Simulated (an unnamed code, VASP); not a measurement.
# B (Boron): VASP beside the unnamed code, part 2 of 3

Aim: how closely do two programs agree when they are given the same cell, functional and k mesh? The cell is taken from a series of runs on this material, whose earlier steps may have relaxed, scaled, displaced or heated it; both programs get it as it stands.

VASP 6.6.1 and the unnamed code.

So far: Set-up; the unnamed code: dielectric response, PBE.

### 3. VASP: dielectric response, PBE

Level of this step: PBE; plane waves and PAW (B) (VASP).

The same cell, functional and mesh now go to VASP, with its own data sets.

Lines of VASP's logs that name or quote its potential files are left out.

Contents of INCAR:

```
SYSTEM = B
PREC = Accurate
ENCUT = 420
EDIFF = 1E-08
NELM = 120
ISMEAR = 0
SIGMA = 0.01
LREAL = .FALSE.
ALGO = Normal
GGA = PE
NBANDS = 30
LORBIT = 11
LWAVE = .FALSE.
LCHARG = .FALSE.
ISIF = 2
LEPSILON = .TRUE.
LASPH = .TRUE.
GGA_COMPAT = .FALSE.
EFERMI = MIDGAP
KPAR = 2
```

Contents of POSCAR:

```
B
1.0
    2.4589500000      1.4196754444      4.1935000000
   -2.4589500000      1.4196754444      4.1935000000
    0.0000000000     -2.8393508888      4.1935000000
B
12
Direct
    0.0101900000      0.6536100000      0.0101900000
    0.0101900000      0.0101900000      0.6536100000
    0.6536100000      0.0101900000      0.0101900000
    0.9898100000      0.3463900000      0.9898100000
    0.3463900000      0.9898100000      0.9898100000
    0.9898100000      0.9898100000      0.3463900000
    0.2211800000      0.6306000000      0.2211800000
    0.2211800000      0.2211800000      0.6306000000
    0.6306000000      0.2211800000      0.2211800000
    0.7788200000      0.3694000000      0.7788200000
    0.3694000000      0.7788200000      0.7788200000
    0.7788200000      0.7788200000      0.3694000000
```

Contents of KPOINTS:

```
Automatic mesh
0
Gamma
6 6 6
0 0 0
```

PAW data sets: B (PBE family, release 64).

Command:

```
$ mpirun -np 2 vasp_std
```

Numbers of over 12 decimals in the logs are rounded to 6 here.

The program printed:

```text
[banner, memory and clock lines left out]
running    2 mpi-ranks, on    1 nodes
 distrk:  each k-point on    1 cores,    2 groups
 distr:  one band on    1 cores,    1 groups

 POSCAR found type information on POSCAR B
 POSCAR found :  1 types and      12 ions
 LDA part: xc-table for (Slater+PW92), standard interpolation
 POSCAR, INCAR and KPOINTS ok, starting setup
 FFT: planning ... GRIDC
 FFT: planning ... GRID_SOFT
 FFT: planning ... GRID
 WAVECAR not read
 entering main loop
       N       E                     dE             d eps       ncg     rms          rms(c)
DAV:   1     0.523333303643E+02    0.52333E+02   -0.14512E+04  1920   0.924E+02
DAV:   2    -0.803507392108E+02   -0.13268E+03   -0.12609E+03  2428   0.192E+02
DAV:   3    -0.849102441415E+02   -0.45595E+01   -0.45263E+01  2576   0.323E+01
DAV:   4    -0.849414459394E+02   -0.31202E-01   -0.31169E-01  2512   0.281E+00
DAV:   5    -0.849417905773E+02   -0.34464E-03   -0.34459E-03  2506   0.287E-01    0.110E+01
DAV:   6    -0.812552285365E+02    0.36866E+01   -0.43057E+00  2238   0.104E+01    0.610E+00
DAV:   7    -0.804753522727E+02    0.77988E+00   -0.20415E+00  2408   0.685E+00    0.205E+00
DAV:   8    -0.804439261924E+02    0.31426E-01   -0.27234E-01  2314   0.267E+00    0.463E-01
DAV:   9    -0.804446931433E+02   -0.76695E-03   -0.26363E-02  2358   0.883E-01    0.162E-01
DAV:  10    -0.804449609560E+02   -0.26781E-03   -0.43035E-03  2292   0.357E-01    0.406E-02
DAV:  11    -0.804450131539E+02   -0.52198E-04   -0.31370E-04  2368   0.967E-02    0.194E-02
DAV:  12    -0.804449985875E+02    0.14566E-04   -0.80256E-05  2428   0.481E-02    0.688E-03
DAV:  13    -0.804450053001E+02   -0.67126E-05   -0.19152E-05  2314   0.213E-02    0.237E-03
DAV:  14    -0.804450055975E+02   -0.29736E-06   -0.11921E-06  2490   0.539E-03    0.109E-03
DAV:  15    -0.804450056289E+02   -0.31385E-07   -0.23603E-07  2338   0.259E-03    0.314E-04
DAV:  16    -0.804450056539E+02   -0.25010E-07   -0.22389E-08  2168   0.820E-04    0.103E-04
DAV:  17    -0.804450056631E+02   -0.92168E-08   -0.18076E-09  1500   0.243E-04
   1 F= -.80445006E+02 E0= -.80445006E+02  d E =0.000000E+00
 Linear response reoptimize wavefunctions to high precision
DAV:   1    -0.804450056635E+02   -0.46975E-09   -0.49596E-10  1464   0.110E-04
DAV:   2    -0.804450056636E+02   -0.25466E-10   -0.49354E-11  1476   0.371E-05
 Linear response G [H, r] |phi>, progress :
  Direction:   1
       N       E                     dE             d eps       ncg     rms
RMM:   1    -0.202105876570E+03   -0.20211E+03   -0.18074E+02  5258   0.757E+01
RMM:   2    -0.136356402209E+03    0.65749E+02   -0.16946E+01  3167   0.200E+01
RMM:   3    -0.136335166035E+03    0.21236E-01   -0.24163E-01  3428   0.164E+00
RMM:   4    -0.136329164174E+03    0.60019E-02   -0.78323E-03  3540   0.231E-01
RMM:   5    -0.136328923741E+03    0.24043E-03   -0.18785E-03  3579   0.383E-02
RMM:   6    -0.136328906988E+03    0.16753E-04   -0.15842E-03  3600   0.100E-02
RMM:   7    -0.136328915714E+03   -0.87264E-05   -0.16656E-03  3622   0.583E-03
RMM:   8    -0.136328914252E+03    0.14624E-05   -0.16464E-03  3505   0.514E-03
RMM:   9    -0.136328914098E+03    0.15384E-06   -0.15958E-03  3440   0.504E-03
RMM:  10    -0.136328914112E+03   -0.14102E-07   -0.13523E-03  3402   0.503E-03
RMM:  11    -0.136328911337E+03    0.27748E-05   -0.10767E-03  3448   0.506E-03
 Linear response G [H, r] |phi>, progress :
  Direction:   2
       N       E                     dE             d eps       ncg     rms
RMM:   1    -0.195831143494E+03   -0.19583E+03   -0.14499E+02  5251   0.748E+01
RMM:   2    -0.134038726990E+03    0.61792E+02   -0.15667E+01  3158   0.197E+01
RMM:   3    -0.134117643770E+03   -0.78917E-01   -0.15920E-01  3430   0.163E+00
RMM:   4    -0.134119304519E+03   -0.16607E-02   -0.22829E-03  3558   0.232E-01
RMM:   5    -0.134119442529E+03   -0.13801E-03   -0.16266E-04  3587   0.381E-02
RMM:   6    -0.134119453169E+03   -0.10640E-04   -0.14147E-04  3611   0.992E-03
RMM:   7    -0.134119455328E+03   -0.21591E-05   -0.15797E-04  3621   0.563E-03
RMM:   8    -0.134119455567E+03   -0.23890E-06   -0.15955E-04  3526   0.492E-03
RMM:   9    -0.134119455884E+03   -0.31640E-06   -0.16267E-04  3477   0.481E-03
RMM:  10    -0.134119456212E+03   -0.32838E-06   -0.15236E-04  3405   0.480E-03
RMM:  11    -0.134119452427E+03    0.37848E-05   -0.29260E-04  3426   0.483E-03
 Linear response G [H, r] |phi>, progress :
  Direction:   3
       N       E                     dE             d eps       ncg     rms
RMM:   1    -0.172132898780E+03   -0.17213E+03    0.15587E+02  4816   0.785E+01
RMM:   2    -0.135980323536E+03    0.36153E+02   -0.14514E+01  3151   0.193E+01
RMM:   3    -0.136095463007E+03   -0.11514E+00   -0.14796E-01  3373   0.166E+00
RMM:   4    -0.136098580275E+03   -0.31173E-02   -0.30742E-03  3517   0.237E-01
RMM:   5    -0.136098669480E+03   -0.89206E-04   -0.92675E-05  3566   0.433E-02
RMM:   6    -0.136098670911E+03   -0.14305E-05    0.64819E-05  3604   0.118E-02
RMM:   7    -0.136098671093E+03   -0.18229E-06    0.70337E-05  3579   0.682E-03
RMM:   8    -0.136098671692E+03   -0.59869E-06    0.62419E-05  3515   0.575E-03
RMM:   9    -0.136098670824E+03    0.86830E-06    0.68345E-05  3443   0.559E-03
RMM:  10    -0.136098670472E+03    0.35138E-06   -0.17947E-05  3434   0.556E-03
[...]
Linear response to external field (no local field effect), progress :
  Direction:   2
       N       E                     dE             d eps       ncg     rms          rms(c)
RMM:   1    -0.219806236415E+01   -0.21981E+01   -0.10136E+01  4012   0.457E+00
RMM:   2    -0.233297425435E+01   -0.13491E+00   -0.37998E-02  3156   0.592E-01
RMM:   3    -0.233372531293E+01   -0.75106E-03   -0.55152E-04  3235   0.634E-02
RMM:   4    -0.233373650082E+01   -0.11188E-04   -0.12487E-05  3277   0.854E-03
RMM:   5    -0.233373673707E+01   -0.23625E-06   -0.58614E-07  3272   0.135E-03
RMM:   6    -0.233373674071E+01   -0.36368E-08   -0.30071E-07  2886   0.424E-04
RMM:   7    -0.233373674034E+01    0.36607E-09   -0.28657E-07  2695   0.320E-04
RMM:   8    -0.233373674023E+01    0.10896E-09   -0.28525E-07  2629   0.311E-04
RMM:   9    -0.233373674060E+01   -0.36658E-09   -0.28921E-07  2681   0.311E-04
RMM:  10    -0.233373674061E+01   -0.10509E-10   -0.29511E-07  2640   0.311E-04
 change of polarisation eV/A/(eV/A) component  2 :    -0.058     4.667     0.385
 dielectric tensor                  component  2 :    -0.119    10.616     0.793
 Linear response to external field (no local field effect), progress :
  Direction:   3
       N       E                     dE             d eps       ncg     rms          rms(c)
RMM:   1    -0.166112494428E+01   -0.16611E+01   -0.65192E+00  3967   0.419E+00
RMM:   2    -0.174668866681E+01   -0.85564E-01   -0.20023E-02  3132   0.504E-01
RMM:   3    -0.174698266424E+01   -0.29400E-03   -0.31844E-04  3252   0.490E-02
RMM:   4    -0.174698866318E+01   -0.59989E-05   -0.53632E-06  3280   0.642E-03
RMM:   5    -0.174698875313E+01   -0.89943E-07   -0.50690E-07  3266   0.110E-03
RMM:   6    -0.174698875678E+01   -0.36508E-08   -0.38862E-07  2895   0.436E-04
RMM:   7    -0.174698875673E+01    0.50097E-10   -0.38322E-07  2708   0.368E-04
RMM:   8    -0.174698875680E+01   -0.75936E-10   -0.38348E-07  2647   0.364E-04
RMM:   9    -0.174698875684E+01   -0.33878E-10   -0.38271E-07  2687   0.364E-04
RMM:  10    -0.174698876029E+01   -0.34507E-08   -0.40668E-07  2611   0.364E-04
 change of polarisation eV/A/(eV/A) component  3 :     0.074     0.385     3.494
 dielectric tensor                  component  3 :     0.153     0.793     8.198
 Linear response to external field, progress :
  Direction:   1
       N       E                     dE             d eps       ncg     rms          rms(c)
RMM:   1    -0.223457785464E+01   -0.22346E+01   -0.10357E+01  8543   0.459E+00
RMM:   2    -0.237722584786E+01   -0.14265E+00   -0.39716E-02  6731   0.597E-01    0.202E+00
RMM:   3    -0.229737820016E+01    0.79848E-01   -0.13589E-01  6828   0.119E+00    0.111E+00
RMM:   4    -0.233054395108E+01   -0.33166E-01   -0.19963E-02  7028   0.534E-01    0.442E-01
RMM:   5    -0.237228013757E+01   -0.41736E-01   -0.30090E-03  6822   0.249E-01    0.575E-02
RMM:   6    -0.237673192151E+01   -0.44518E-02   -0.95456E-05  7043   0.450E-02    0.125E-02
RMM:   7    -0.237672523228E+01    0.66892E-05   -0.68547E-06  7144   0.117E-02    0.268E-03
RMM:   8    -0.237696445600E+01   -0.23922E-03   -0.62674E-07  7298   0.379E-03    0.115E-03
RMM:   9    -0.237699637992E+01   -0.31924E-04    0.19752E-08  7227   0.196E-03    0.265E-04
RMM:  10    -0.237699273660E+01    0.36433E-05    0.39523E-07  7457   0.618E-04    0.934E-05
RMM:  11    -0.237699375186E+01   -0.10153E-05    0.17139E-06  7182   0.393E-04    0.239E-05
RMM:  12    -0.237699331213E+01    0.43973E-06    0.84905E-07  6665   0.327E-04    0.616E-06
 change of polarisation eV/A/(eV/A) component  1 :     4.525     0.019     0.230
 dielectric tensor                  component  1 :    10.322     0.039     0.473
 Linear response to external field, progress :
  Direction:   2
       N       E                     dE             d eps       ncg     rms          rms(c)
RMM:   1    -0.223438279724E+01   -0.22344E+01   -0.10355E+01  8536   0.460E+00
RMM:   2    -0.237722848029E+01   -0.14285E+00   -0.39744E-02  6736   0.598E-01    0.202E+00
RMM:   3    -0.229737584652E+01    0.79853E-01   -0.13570E-01  6824   0.119E+00    0.111E+00
RMM:   4    -0.233055002027E+01   -0.33174E-01   -0.19995E-02  7046   0.534E-01    0.442E-01
RMM:   5    -0.237228167677E+01   -0.41732E-01   -0.30246E-03  6818   0.249E-01    0.575E-02
RMM:   6    -0.237672928129E+01   -0.44476E-02   -0.96464E-05  7051   0.451E-02    0.126E-02
RMM:   7    -0.237672694463E+01    0.23367E-05   -0.75882E-06  7124   0.117E-02    0.269E-03
RMM:   8    -0.237696519838E+01   -0.23825E-03   -0.17549E-06  7273   0.380E-03    0.115E-03
RMM:   9    -0.237699721933E+01   -0.32021E-04   -0.10625E-06  7238   0.196E-03    0.265E-04
RMM:  10    -0.237699355344E+01    0.36659E-05   -0.64927E-07  7451   0.626E-04    0.939E-05
RMM:  11    -0.237699458725E+01   -0.10338E-05    0.50708E-07  7200   0.400E-04    0.240E-05
RMM:  12    -0.237699420151E+01    0.38574E-06    0.20486E-06  6675   0.333E-04    0.615E-06
 change of polarisation eV/A/(eV/A) component  2 :     0.019     4.525     0.000
 dielectric tensor                  component  2 :     0.038    10.322     0.000
 Linear response to external field, progress :
  Direction:   3
       N       E                     dE             d eps       ncg     rms          rms(c)
RMM:   1    -0.166112494428E+01   -0.16611E+01   -0.65192E+00  3967   0.419E+00
RMM:   2    -0.174668866958E+01   -0.85564E-01   -0.20023E-02  3131   0.504E-01    0.168E+00
RMM:   3    -0.164045590121E+01    0.10623E+00   -0.20193E-01  3186   0.137E+00    0.857E-01
RMM:   4    -0.165612878031E+01   -0.15673E-01   -0.23261E-02  3354   0.521E-01    0.387E-01
RMM:   5    -0.168440133629E+01   -0.28273E-01   -0.33605E-03  3173   0.265E-01    0.553E-02
RMM:   6    -0.168849166218E+01   -0.40903E-02   -0.22017E-04  3271   0.581E-02    0.152E-02
RMM:   7    -0.168844745603E+01    0.44206E-04   -0.34759E-05  3283   0.203E-02    0.316E-03
RMM:   8    -0.168863618925E+01   -0.18873E-03   -0.16335E-06  3381   0.535E-03    0.105E-03
RMM:   9    -0.168864090526E+01   -0.47160E-05   -0.64192E-07  3435   0.193E-03    0.399E-04
RMM:  10    -0.168864489130E+01   -0.39860E-05   -0.54613E-07  3480   0.820E-04    0.775E-05
RMM:  11    -0.168864498606E+01   -0.94759E-07   -0.52033E-07  3353   0.468E-04    0.215E-05
RMM:  12    -0.168864529826E+01   -0.31221E-06   -0.22995E-07  2978   0.408E-04    0.809E-06
 change of polarisation eV/A/(eV/A) component  3 :     0.088     0.385     3.233
 dielectric tensor                  component  3 :     0.181     0.793     7.661
 Born effective charges drift removed
```

From OUTCAR (step 3):

```text
ion  position               nearest neighbor table
   1  0.010  0.654  0.010-   4 1.67   2 1.75   3 1.75   7 1.80  11 1.81  12 1.81
   2  0.010  0.010  0.654-   6 1.67   3 1.75   1 1.75   8 1.80  10 1.81  11 1.81
   3  0.654  0.010  0.010-   5 1.67   2 1.75   1 1.75   9 1.80  10 1.81  12 1.81
   4  0.990  0.346  0.990-   1 1.67   6 1.75   5 1.75  10 1.80   9 1.81   8 1.81
   5  0.346  0.990  0.990-   3 1.67   6 1.75   4 1.75  11 1.80   7 1.81   8 1.81
   6  0.990  0.990  0.346-   2 1.67   4 1.75   5 1.75  12 1.80   9 1.81   7 1.81
   7  0.221  0.631  0.221-  11 1.79  12 1.79   1 1.80   5 1.81   6 1.81   8 2.01   9 2.01
   8  0.221  0.221  0.631-  10 1.79  11 1.79   2 1.80   4 1.81   5 1.81   7 2.01   9 2.01
   9  0.631  0.221  0.221-  10 1.79  12 1.79   3 1.80   4 1.81   6 1.81   8 2.01   7 2.01
  10  0.779  0.369  0.779-   9 1.79   8 1.79   4 1.80   3 1.81   2 1.81  12 2.01  11 2.01
  11  0.369  0.779  0.779-   7 1.79   8 1.79   5 1.80   1 1.81   2 1.81  12 2.01  10 2.01
  12  0.779  0.779  0.369-   7 1.79   9 1.79   6 1.80   3 1.81   1 1.81  10 2.01  11 2.01

  LATTYP: Found a trigonal (rhomboedric) cell.
 ALAT       =     5.0643218421
 COS(alpha) =     0.5284944640

 Subroutine GETGRP returns: Found 12 space group operations
 (whereof 12 operations were pure point group operations)

The static configuration has the point symmetry D_3d.

 Found     32 irreducible k-points:

   k-points           NKPTS =     32   k-points in BZ     NKDIM =     32   number of bands    NBANDS=     30

   dimension x,y,z NGX =    36 NGY =   36 NGZ =   36
   dimension x,y,z NGXF=    72 NGYF=   72 NGZF=   72

   ENCUT  =  420.0 eV  30.87 Ry    5.56 a.u.   8.46  8.46  8.46*2*pi/ulx,y,z

   NELECT =      36.0000    total number of electrons

 k-points in reciprocal lattice and weights: Automatic mesh
   0.00000000  0.00000000  0.00000000       0.005
   0.16666667 -0.00000000  0.00000000       0.028
   0.33333333 -0.00000000  0.00000000       0.028
   0.50000000  0.00000000 -0.00000000       0.014
   0.16666667  0.16666667  0.00000000       0.028
   0.33333333  0.16666667 -0.00000000       0.056
   0.50000000  0.16666667  0.00000000       0.056
  -0.33333333  0.16666667 -0.00000000       0.056
  -0.16666667  0.16666667  0.00000000       0.028
[...]
-0.33333333  0.50000000  0.33333333       0.028
   0.50000000  0.50000000  0.50000000       0.005

 average (electrostatic) potential at core
       1 -25.5901       2 -25.5901       3 -25.5901       4 -25.5901       5 -25.5901
       6 -25.5901       7 -27.0907       8 -27.0907       9 -27.0907      10 -27.0907
      11 -27.0907      12 -27.0907

  Total       -1.4446706     -1.4446706     -1.0333025      0.0000000      0.0000000     -0.0000000
  in kB      -26.3519498    -26.3519498    -18.8482653      0.0000000      0.0000000     -0.0000000
  external PRESSURE =     -23.8507216 kB  Pullay stress =       0.0000000 kB

  energy-cutoff  :      420.00
  volume of cell :       87.83
      direct lattice vectors                 reciprocal lattice vectors
     2.458950000  1.419675444  4.193500000     0.203338823  0.117397724  0.079488097
    -2.458950000  1.419675444  4.193500000    -0.203338823  0.117397724  0.079488097
     0.000000000 -2.839350889  4.193500000     0.000000000 -0.234795449  0.079488097

 POSITION                                       TOTAL-FORCE (eV/Angst)
 -----------------------------------------------------------------------------------
     -1.58214      0.91345      2.82638        -0.090091      0.052014      0.121267
      0.00000     -1.82690      2.82638        -0.000000     -0.104028      0.121267
      1.58214      0.91345      2.82638         0.090091      0.052014      0.121267
      1.58214     -0.91345      9.75412         0.090091     -0.052014     -0.121267
     -1.58214     -0.91345      9.75412        -0.090091     -0.052014     -0.121267
      0.00000      1.82690      9.75412        -0.000000      0.104028     -0.121267
     -1.00674      0.58124      4.49946        -0.077775      0.044903     -0.041602
      0.00000     -1.16249      4.49946        -0.000000     -0.089807     -0.041602
      1.00674      0.58124      4.49946         0.077775      0.044903     -0.041602
      1.00674     -0.58124      8.08104         0.077775     -0.044903      0.041602
     -1.00674     -0.58124      8.08104        -0.077775     -0.044903      0.041602
      0.00000      1.16249      8.08104        -0.000000      0.089807      0.041602
 -----------------------------------------------------------------------------------
    total drift:                               -0.000000      0.000000      0.000000

 MACROSCOPIC STATIC DIELECTRIC TENSOR (including local field effects in DFT)
 ------------------------------------------------------
          10.321601     0.000000     0.000000
           0.000000    10.321601     0.000000
           0.000000     0.000000     7.661095
 ------------------------------------------------------

 PIEZOELECTRIC TENSOR (including local field effects)  for field in x, y, z        (C/m^2)
          XX          YY          ZZ          XY          YZ          ZX
  --------------------------------------------------------------------------------
  x     0.00000     0.00000     0.00000     0.00000     0.00000     0.00000
  y     0.00000     0.00000     0.00000     0.00000     0.00000     0.00000
  z     0.00000     0.00000     0.00000     0.00000     0.00000     0.00000

 BORN EFFECTIVE CHARGES (including local field effects) (in |e|, cummulative output)
 ---------------------------------------------------------------------------------
 ion    1
    1    -0.25348    -0.03960    -0.01794
    2    -0.03960    -0.29921     0.01036
    3    -0.27631     0.15953     0.05429
 ion    2
    1    -0.32208     0.00000     0.00000
    2     0.00000    -0.23061    -0.02071
    3     0.00000    -0.31906     0.05429
 ion    3
    1    -0.25348     0.03960     0.01794
    2     0.03960    -0.29921     0.01036
    3     0.27631     0.15953     0.05429
 ion    4
    1    -0.25348    -0.03960    -0.01794
    2    -0.03960    -0.29921     0.01036
    3    -0.27631     0.15953     0.05429
 ion    5
    1    -0.25348     0.03960     0.01794
    2     0.03960    -0.29921     0.01036
    3     0.27631     0.15953     0.05429
 ion    6
    1    -0.32208     0.00000     0.00000
    2     0.00000    -0.23061    -0.02071
    3     0.00000    -0.31906     0.05429
 ion    7
    1     0.47797    -0.34922     0.02802
    2    -0.34922     0.07472    -0.01618
    3    -0.05499     0.03175    -0.05429
 ion    8
    1    -0.12691     0.00000     0.00000
    2     0.00000     0.67959     0.03235
    3     0.00000    -0.06350    -0.05429
 ion    9
    1     0.47797     0.34922    -0.02802
    2     0.34922     0.07472    -0.01618
    3     0.05499     0.03175    -0.05429
 ion   10
    1     0.47797    -0.34922     0.02802
    2    -0.34922     0.07472    -0.01618
    3    -0.05499     0.03175    -0.05429
 ion   11
    1     0.47797     0.34922    -0.02802
    2     0.34922     0.07472    -0.01618
    3     0.05499     0.03175    -0.05429
 ion   12
    1    -0.12691     0.00000     0.00000
    2     0.00000     0.67959     0.03235
    3     0.00000    -0.06350    -0.05429
```

The dielectric response converges more slowly with the mesh than energies do, so tensor and charges may still move on a finer one.

### 4. Differences

Known differences besides the potentials themselves: fixed occupations in the unnamed code, narrow Gaussian smearing in VASP; VASP's response is taken on the typed mesh, the unnamed code refines its own for the field response alone. Total energies have different zeros and are not compared.

Compared:

```tsv
quantity	unnamed code	VASP	difference
ε∞ xx	10.33	10.32	+0.04 %
ε∞ yy	10.33	10.32	+0.04 %
ε∞ zz	7.66	7.66	-0.06 %
Born charge of B1 (mean of the diagonal) (e)	-0.17	-0.17	0.00
```

(Part 2 of 3 ends here.)

[Lines on the potential files, build, host, timing and source positions are cut from VASP's logs without a mark.]

[Logs are printed without paths, hosts, clocks, repeated set-up lines and the standing remarks that a program may print on its own settings, such as how far it seeks lower states.]

[Hosts, paths, dates, database ids (printed as entryN), source tags and the programs' standing remarks are cut or masked in the printed files.]

[VASP runs that did not converge can be left out without a line of their own.]
